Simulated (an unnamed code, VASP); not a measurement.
# MgS (Niningerite) in two plane-wave programs

One calculation is typed for both programs; each brings its own data sets. How far apart do they land? The cell is taken from a series of runs on this material, whose earlier steps may have relaxed, scaled, displaced or heated it; both programs get it as it stands.

Program: the unnamed code. Level of theory: plane waves, with VASP 6.6.1 beside it; PBE with D3(BJ). Results are calculated unless marked as measured.

## Step 1: The structure

The structure is cubic, space group Fm-3m (No. 225). The conventional cell has a = 5.203 Å, b = 5.203 Å, c = 5.203 Å, α = 90.00°, β = 90.00°, γ = 90.00°. Nearest to Mg lie 6 S at 2.60 Å. Nearest to S lie 6 Mg at 2.60 Å. Farther neighbours and most contacts between anions are not listed.

## Step 2: unnamed code: relaxation of cell and atoms, PBE with D3(BJ)

The unnamed code runs on its default PAW (the set named soft_2) files.

The relaxed volume is the usual yardstick between codes: in a stiff, nearly cubic crystal its relative difference is about their pressure difference at one cell divided by the bulk modulus.

Input file input.yaml:

```yaml
crystal:
  lattice:
    - [0.0, 2.60165, 2.60165]
    - [2.60165, 0.0, 2.60165]
    - [2.60165, 2.60165, 0.0]
  atoms:
    - { symbol: Mg, position: [0.0, 0.0, 0.0] }
    - { symbol: S, position: [0.5, 0.5, 0.5] }
kpoints:
  mp_grid: { grid: [8, 8, 8] }
hamiltonian:
  xc: pbe
  dispersion: d3bj
scf:
  occupations: { method: gaussian, width: 0.02 }
output:
  forces: true
  stress: true
  eigenvalues: true
relax:
  adjacent_minimum: "off"
  f_tol: 0.005
  max_steps: 80
  cell: { stress_tol: 0.05 }
```

Command:

```sh
> dft run input.yaml --threads 4 --pin off --max-ram 7168MiB --backend cpu --events-out ev --progress --plain --runs-dir out
```

Numbers of over 12 decimals in the logs are rounded to 6 here.

Log:

```text
Engine: dft, x86_64-unknown-linux-gnu
Pseudopotentials: kind: paw
Pseudopotential: Mg, paw, valence charge 10, recommended cutoff 420 eV (normal), Mg.paw
Pseudopotential: S, paw, valence charge 6, recommended cutoff 420 eV (normal), S.paw
Functional definition: PBE
  parameter kappa = 0.804
  parameter beta = 0.066725
  exchange = pbe_x(kappa = kappa, mu = beta*pi^2/3)
  correlation = pbe_c(beta = beta)
Crystal: 2 atoms, lattice volume = 35.219 Å³
Basis set: ecut = 420 eV, 701 PW (Γ), exchange–correlation on 50×50×50 points (8 copies of the dense FFT grid, shifted against one another)
Bands: 12, of which v1, the nominal top of the filled ones, is band 8 counted from 1 (7 counted from 0)
Symmetry: 48 space group operations
Space group: Fm-3m (ITA 225), of the structure as read, at distance tolerance 3.3e-5 Å
k-points: 29 of 512
Non-local potential: Mg, projectors of the file, l = 0: 3, l = 1: 2, l = 2: 1
Non-local potential: S, projectors of the file, l = 0: 2, l = 1: 2, l = 2: 2
PAW form: soft (Blöchl's): semilocal exchange-correlation on the pseudo side does not see the compensation charge
PAW one-centre angular grid: Mg, 110 points (default); XC on 64 Gauss nodes
PAW one-centre angular grid: S, 110 points (default); XC on 64 Gauss nodes
Initial density: superposition of atomic densities (neutral atoms: chi_scale 0, normalization atom), corrected by the library's trained network
Initial wavefunctions: pseudopotential atomic-orbital guess
Functional: x = pbe(κ = 0.804, μ = 0.219515), c = pbe(β = 0.066725)
SCF iter   1: F=—  HF=-2829.457886 eV  |F-HF|=—  |Δ(HF+E_count)|=         —  Δρ=4.28e-4  dr2=5.03e-5  ethr=1.77e-3  ⟨swp⟩=7.3  Hψ=2177  notcnv=0
preconditioner: auto → none  [insulator: Δε(μ)=2.782 eV  Ē_g=11.751 eV  σ=0.020 eV  W_gap=1.00  n_scr=8 (ndim 8)  ℏωp=17.7 eV  f_vac=0.000  D(μ)=0.00/eV (n_scr^D=0)  ε∞_Penn≈3.3]
SCF iter   2: F=—  HF=-2829.457857 eV  |F-HF|=—  |Δ(HF+E_count)|=   2.96e-5  Δρ=2.94e-4  dr2=3.77e-5  ethr=3.14e-7  ⟨swp⟩=3.1  Hψ=928  notcnv=0
SCF iter   3: F=—  HF=-2829.457892 eV  |F-HF|=—  |Δ(HF+E_count)|=   3.52e-5  Δρ=2.62e-4  dr2=3.70e-5  ethr=2.36e-7  ⟨swp⟩=2.0  Hψ=464  notcnv=0
SCF iter   4: F=—  HF=-2829.457881 eV  |F-HF|=—  |Δ(HF+E_count)|=   1.14e-5  Δρ=9.68e-5  dr2=5.01e-6  ethr=2.31e-7  ⟨swp⟩=2.1  Hψ=410  notcnv=0
iter 5 did not close the SCF: its close was put off for the readings that it lacked (scf_convergence_deferred on its scf_iter line)
SCF iter   5: F=-2829.457879 eV  HF=-2829.457879 eV  |F-HF|=2.89e-8  |Δ(HF+E_count)|=   1.75e-6  Δρ=9.11e-6  dr2=4.09e-8  ethr=3.13e-8  ⟨swp⟩=2.0  Hψ=448  notcnv=0
SCF iter   6: F=-2829.457879 eV  HF=-2829.457879 eV  |F-HF|=1.02e-9  |Δ(HF+E_count)|=   1.13e-8  Δρ=1.52e-6  dr2=1.38e-9  ethr=2.56e-10  ⟨swp⟩=2.7  Hψ=1158  notcnv=0
SCF 1 converged in 6 iterations: F = -2829.457879 eV  dr2 = 1.38e-9
  greatest PAW one-centre occupation: 1.000 electrons in one spin orbital (limit 2), on the Mg atom at site 0 (counted from 0), in its partial waves of l = 0
relax step   1: F+E_penalty+E_count = -2829.45787887 eV  Δ(F+E_penalty+E_count) = +0.000e0 eV  max|allowed force component| = 2.350e-30 eV/Å  Δτ_max = 0.0000 Å  P = -2.134 GPa  Ω = 35.219 Å³  (6 SCF iters, dr2 threshold 1.00e-7 eV, accepted)
[...]
relax step   2: F+E_penalty+E_count = -2829.46434595 eV  Δ(F+E_penalty+E_count) = -6.467e-3 eV  max|allowed force component| = 1.150e-30 eV/Å  Δτ_max = 0.0000 Å  P = -0.344 GPa  Ω = 34.398 Å³  energy of the carried Pulay correction = +2.219e-5 eV  (4 SCF iters, dr2 threshold 2.00e-7 eV, accepted)
[...]
relax step   3: F+E_penalty+E_count = -2829.46450849 eV  Δ(F+E_penalty+E_count) = -1.625e-4 eV  max|allowed force component| = 1.709e-30 eV/Å  Δτ_max = 0.0000 Å  P = +0.015 GPa  Ω = 34.244 Å³  energy of the carried Pulay correction = +2.639e-5 eV  (3 SCF iters, dr2 threshold 2.00e-7 eV, accepted)
[...]
relax step   4: F+E_penalty+E_count = -2829.46447855 eV  Δ(F+E_penalty+E_count) = +2.995e-5 eV  max|allowed force component| = 1.307e-30 eV/Å  Δτ_max = 0.0000 Å  P = +0.016 GPa  Ω = 34.244 Å³  stress off target by 1.58e-2 GPa  SCF on the basis re-selected at this cell (its energy is not comparable with the rows above)  (5 SCF iters)
basis re-selected at this cell: Δ(F+E_penalty+E_count) = +2.995e-5 eV, ΔP = +0.001 GPa vs the last step (what re-selecting the basis moved, of the pressure what is left beyond the Pulay correction that the steps carried, after the strain that the cell walked since its last selection, with what the two solves' SCF thresholds leave and, on support functions, any second-order correction that the steps lacked; it is no m [...]
SCF converged after 5 iterations
Free energy (F): -2829.464479 eV
Harris-Foulkes:  -2829.464479 eV  (|F-HF|=4.09e-12)
Internal energy: -2829.464479 eV  (E = F + TS)
E sigma→0 (E₀):  -2829.464479 eV
Fermi energy:    8.143101 eV
--- Per-component energies (eV) ---
  E_band       = -326.716682
  E_kinetic    = 186.024065
  E_local      = -1651.884259  (includes V_loc(G=0)·N_el)
  E_nonlocal   = 123.452241
  E_hartree    = 588.291305
  E_xc         = -128.072608
  E_vxc        = -127.475023  (∫ρ·V_xc dr)
  E_paw        = -892.991760  (= ΣΔE_a)
  E_vpaw       = -33.416256  (= ΣTr[D̂ρ^β])
  E_aug_tail   = 0.000003  (compensation charges beyond the density's cutoff)
  E_ewald      = -1053.551790
  E_disp       = -0.731676  (pairwise vdW)
  E_smearing   = -0.000000  (= −TS)
  E_closure    = 0.000000  (closes the sum)
  Σ components = -2829.464479   (vs F -2829.464479, Δ=0.00e0)
--- Forces (eV/Å), atoms counted from 1 ---
  atom   1  Mg    -0.00000000     0.00000000    -0.00000000
  atom   2  S      0.00000000    -0.00000000     0.00000000
  max |Σ_I F_I| component: 2.12e-30 eV/Å
--- Stress (GPa, compression-positive) ---
        0.015824      -0.000000       0.000000
       -0.000000       0.015824      -0.000000
        0.000000      -0.000000       0.015824
  P = ⅓ Tr σ = 0.0158 GPa (0.158 kbar)
--- Band table (eV; the first three rows and the last of 29) ---
  k-point 0: bands = [... 4 lower, -6.1099, 6.7187, 6.7187, 6.7187, 10.6657, 14.6157, 14.6157, 14.6157]
  k-point 1: bands = [... 4 lower, -5.9510, 5.6547, 6.6115, 6.6115, 11.4514, 14.3340, 14.8757, 14.8757]
  k-point 2: bands = [... 4 lower, -5.5196, 3.8457, 6.3786, 6.3786, 11.7835, 14.5402, 14.5402, 15.1723]
  k-point 28: bands = [... 4 lower, -4.2880, 3.3775, 3.3775, 4.2870, 12.0812, 14.6907, 14.6907, 14.8886]
--- Relaxed structure (3 steps of the walk, 3 accepted, 1 SCFs on fresh bases) ---
  F+E_penalty+E_count = -2829.46447855 eV   max|allowed force component| = 1.307e-30 eV/Å   (the final SCF, on the basis selected at the relaxed cell)
  cell:  # Å, volume = 34.2441 Å³
    - [0, 2.577421, 2.577421]
    - [2.577421, 0, 2.577421]
    - [2.577421, 2.577421, 0]
  atoms:
    - { symbol: Mg, position: [0, 0, 0] }
    - { symbol: S, position: [0.5, 0.5, 0.5] }
```

It took 2.1 s on 4 threads of Intel Xeon at 2.70GHz, shared host; peak memory 0.33 GiB.

## Step 3: VASP: relaxation of cell and atoms, PBE with D3(BJ)

The same cell, functional, mesh and smearing now go to VASP, with its own data sets.

Lines of VASP's logs that name or quote its potential files are left out.

Input file INCAR:

```
SYSTEM = MgS
  PREC = Accurate
  ENCUT = 600
  EDIFF = 1E-6
  ISMEAR = 0
  SIGMA = 0.02
  LREAL = .False.
  LASPH = .True.
  NELM = 80
  ALGO = Normal
  ISIF = 3
  LWAVE = .False.
  LCHARG = .False.
  GGA = PE
  IVDW = 12
  IBRION = 2
  NSW = 100
  EDIFFG = -0.005
```

Input file POSCAR:

```
MgS
1.0
    0.0000000000      2.6016500000      2.6016500000
    2.6016500000      0.0000000000      2.6016500000
    2.6016500000      2.6016500000      0.0000000000
Mg S
1 1
Direct
    0.0000000000      0.0000000000      0.0000000000
    0.5000000000      0.5000000000      0.5000000000
```

Input file KPOINTS:

```
regular mesh
0
Gamma
  8 8 8
  0 0 0
```

PAW data sets: Mg and S (PBE family, release 64).

Command:

```sh
> mpirun -np 1 vasp_std > vasp.out
```

Log:

```text
[banner, memory and clock lines left out]
POSCAR found type information on POSCAR MgS
 POSCAR found :  2 types and       2 ions
 LDA part: xc-table for (Slater+PW92), standard interpolation
 POSCAR, INCAR and KPOINTS ok, starting setup
 FFT: planning ... GRIDC
 FFT: planning ... GRID_SOFT
 FFT: planning ... GRID
 WAVECAR not read
 entering main loop
N       E                     dE             d eps       ncg     rms          rms(c)
DAV:   1     0.274105321517E+02    0.27411E+02   -0.42706E+03   472   0.936E+02
DAV:   2    -0.781572411296E+01   -0.35226E+02   -0.33261E+02   648   0.111E+02
DAV:   3    -0.890317557366E+01   -0.10875E+01   -0.10875E+01   576   0.277E+01
DAV:   4    -0.890792488467E+01   -0.47493E-02   -0.47493E-02   728   0.211E+00
DAV:   5    -0.890792997057E+01   -0.50859E-05   -0.50859E-05   608   0.644E-02    0.440E+00
DAV:   6    -0.854315135498E+01    0.36478E+00   -0.93996E-01   496   0.481E+00    0.346E+00
DAV:   7    -0.850230326971E+01    0.40848E-01   -0.23722E-01   608   0.260E+00    0.231E+00
DAV:   8    -0.850237563400E+01   -0.72364E-04   -0.13333E-02   560   0.982E-01    0.890E-01
DAV:   9    -0.850219643825E+01    0.17920E-03   -0.53452E-04   552   0.189E-01    0.272E-01
DAV:  10    -0.850223618655E+01   -0.39748E-04   -0.14437E-04   664   0.801E-02    0.149E-02
DAV:  11    -0.850223367756E+01    0.25090E-05   -0.21137E-05   560   0.239E-02    0.991E-03
DAV:  12    -0.850223368988E+01   -0.12320E-07   -0.39270E-07   296   0.561E-03
   1 F= -.92131288E+01 E0= -.92131288E+01  d E =-.921313E+01
       N       E                     dE             d eps       ncg     rms          rms(c)
DAV:   1    -0.852243759477E+01   -0.20204E-01   -0.86554E-01   536   0.620E+00    0.173E+00
DAV:   2    -0.848611152805E+01    0.36326E-01   -0.10078E-01   480   0.173E+00    0.550E-01
DAV:   3    -0.848187304404E+01    0.42385E-02   -0.23166E-02   496   0.854E-01    0.413E-01
DAV:   4    -0.848184067371E+01    0.32370E-04   -0.16285E-04   536   0.114E-01    0.369E-01
DAV:   5    -0.848176138726E+01    0.79286E-04   -0.11558E-04   496   0.926E-02    0.806E-02
DAV:   6    -0.848175559673E+01    0.57905E-05   -0.18209E-06   552   0.131E-02    0.288E-02
DAV:   7    -0.848175503969E+01    0.55705E-06   -0.56444E-08   256   0.238E-03
   2 F= -.92210907E+01 E0= -.92210907E+01  d E =-.796195E-02
       N       E                     dE             d eps       ncg     rms          rms(c)
DAV:   1    -0.848895096557E+01   -0.71954E-02   -0.29205E-02   536   0.112E+00    0.302E-01
DAV:   2    -0.848771723000E+01    0.12337E-02   -0.34827E-03   472   0.323E-01    0.101E-01
DAV:   3    -0.848757064946E+01    0.14658E-03   -0.79300E-04   496   0.157E-01    0.668E-02
DAV:   4    -0.848756785629E+01    0.27932E-05   -0.59683E-06   560   0.217E-02    0.589E-02
DAV:   5    -0.848755861506E+01    0.92412E-05   -0.35106E-06   504   0.161E-02    0.108E-02
DAV:   6    -0.848755914078E+01   -0.52572E-06   -0.52751E-08   256   0.231E-03
   3 F= -.92215379E+01 E0= -.92215379E+01  d E =-.840910E-02
[... lines that VASP prints between these steps are left out, but for these:]
 reached required accuracy - stopping structural energy minimisation
```

From OUTCAR (step 3):

```text
 ion  position               nearest neighbor table
   1  0.000  0.000  0.000-   2 2.60   2 2.60   2 2.60   2 2.60   2 2.60   2 2.60
   2  0.500  0.500  0.500-   1 2.60   1 2.60   1 2.60   1 2.60   1 2.60   1 2.60

----------------------------------------------------------------------------------------

  volume of cell :      35.2190

  direct lattice vectors                    reciprocal lattice vectors
     0.000000000  2.601650000  2.601650000    -0.192185728  0.192185728  0.192185728
     2.601650000  0.000000000  2.601650000     0.192185728 -0.192185728  0.192185728
     2.601650000  2.601650000  0.000000000     0.192185728  0.192185728 -0.192185728

 Following reciprocal coordinates:
            Coordinates               Weight
  0.000000  0.000000  0.000000      1.000000
  0.125000  0.000000  0.000000      8.000000
  0.250000  0.000000  0.000000      8.000000
  0.375000  0.000000  0.000000      8.000000
  0.500000  0.000000  0.000000      4.000000
  0.125000  0.125000  0.000000      6.000000
  0.250000  0.125000  0.000000     24.000000
  0.375000  0.125000  0.000000     24.000000
  0.500000  0.125000  0.000000     24.000000
 -0.375000  0.125000  0.000000     24.000000
 -0.250000  0.125000  0.000000     24.000000
 -0.125000  0.125000  0.000000     12.000000
  0.250000  0.250000  0.000000      6.000000
  0.375000  0.250000  0.000000     24.000000
  0.500000  0.250000  0.000000     24.000000
 -0.375000  0.250000  0.000000     24.000000
 -0.250000  0.250000  0.000000     12.000000
[...]
3       3.6676      2.00000
      4       3.6676      2.00000
      5       9.0857      0.00000
      6      11.8631      0.00000
      7      11.8631      0.00000
      8      12.4952      0.00000

 k-point     4 :       0.3750    0.0000    0.0000
  band No.  band energies     occupation
      1      -7.7188      2.00000
      2      -0.3797      2.00000
      3       3.4620      2.00000
      4       3.4620      2.00000
      5       8.7533      0.00000
      6      11.2010      0.00000
      7      11.2010      0.00000
      8      14.1129      0.00000

 k-point     5 :       0.5000    0.0000    0.0000
  band No.  band energies     occupation
      1      -7.4524      2.00000
      2      -0.9875      2.00000
      3       3.3836      2.00000
      4       3.3836      2.00000
      5       8.6028      0.00000
      6      10.9538      0.00000
      7      10.9538      0.00000
      8      14.4703      0.00000

 k-point     6 :       0.1250    0.1250    0.0000
  band No.  band energies     occupation
      1      -8.6286      2.00000
      2       2.9898      2.00000
      3       3.6683      2.00000
      4       3.6683      2.00000
      5       9.1138      0.00000
      6      10.9663      0.00000
      7      12.6122      0.00000
      8      12.6501      0.00000

 [... further k-points ...]

------------------------ aborting loop because EDIFF is reached ----------------------------------------

 Edisp (eV)   -0.73398

 E8    (eV) :    -0.2953

  FORCE on cell =-STRESS in cart. coord.  units (eV):
  Direction    XX          YY          ZZ          XY          YZ          ZX
  --------------------------------------------------------------------------------------
  augment   -17.07551   -17.07551   -17.07551    -0.00000    -0.00000    -0.00000
  -------------------------------------------------------------------------------------
  Total       0.00041     0.00041     0.00041     0.00000     0.00000     0.00000
  in kB       0.01916     0.01916     0.01916     0.00000     0.00000     0.00000
  external pressure =        0.02 kB  Pullay stress =        0.00 kB

 VOLUME and BASIS-vectors are now :
 -----------------------------------------------------------------------------
  energy-cutoff  :      600.00
  volume of cell :       34.13
      direct lattice vectors                 reciprocal lattice vectors
     0.000000000  2.574581294  2.574581294    -0.194206336  0.194206336  0.194206336
     2.574581294  0.000000000  2.574581294     0.194206336 -0.194206336  0.194206336
     2.574581294  2.574581294  0.000000000     0.194206336  0.194206336 -0.194206336

 POSITION                                       TOTAL-FORCE (eV/Angst)
 -----------------------------------------------------------------------------------
      0.00000      0.00000      0.00000        -0.000000     -0.000000      0.000000
      2.57458      2.57458      2.57458         0.000000      0.000000     -0.000000
 -----------------------------------------------------------------------------------
    total drift:                               -0.000000     -0.000000      0.000000

  FREE ENERGIE OF THE ION-ELECTRON SYSTEM (eV)
  ---------------------------------------------------
  free  energy   TOTEN  =        -9.2215379058 eV

  energy  without entropy=       -9.2215379058  energy(sigma->0) =       -9.22153791

 reached required accuracy - stopping structural energy minimisation

[... 18 further parts left out ...]
```

CONTCAR:

```
MgS
   1.00000000000000
     0.0000000000000000    2.5745812938263972    2.5745812938263972
     2.5745812938263972    0.0000000000000000    2.5745812938263972
     2.5745812938263972    2.5745812938263972    0.0000000000000000
  Mg              S
     1     1
Direct
     0.0000000000000000    0.0000000000000000    0.0000000000000000
     0.5000000000000000    0.5000000000000000    0.5000000000000000
```

## Step 4: Differences

Known differences besides the potentials themselves: the data sets hold 16 valence electrons in the unnamed code (on its default PAW (the set named soft_2) files) and 8 in VASP; the cutoff is 420 eV in the unnamed code and 600 eV in VASP; the unnamed code adds a Pulay correction to the stress that steers its cell, VASP none. Total energies have different zeros and are not compared.

The two programs side by side:

| quantity | unnamed code | VASP | difference |
| --- | --- | --- | --- |
| volume (Å³) | 34.24 | 34.13 | +0.33 % |
| edge a after relaxation, in the typed setting (Å) | 3.645 | 3.641 | +0.11 % |

## Step 5: Results

```json
{
 "difference in volume (relaxation of cell and atoms, PBE with D3(BJ))": "0.33 %"
}
```

The difference in volume is 0.33 % (relaxation of cell and atoms, PBE with D3(BJ)), within the 1.2 % picked in this series as the mark of a large difference, as far as the stopping tolerances let one tell. The data sets hold unlike numbers of valence electrons (16 in the unnamed code and 8 in VASP), so part of the differences may come from the potentials. Such differences can come from data sets, numerical settings and the points named under the comparisons, not from the functional's error against experiment.

[Lines on the potential files, build, host, timing and source positions are cut from VASP's logs without a mark.]

[Logs are printed without paths, hosts, clocks, repeated set-up lines and the standing remarks that a program may print on its own settings, such as how far it seeks lower states.]

[Hosts, paths, dates, database ids (printed as entryN), source tags and the programs' standing remarks are cut or masked in the printed files.]

[VASP runs that did not converge can be left out without a line of their own.]
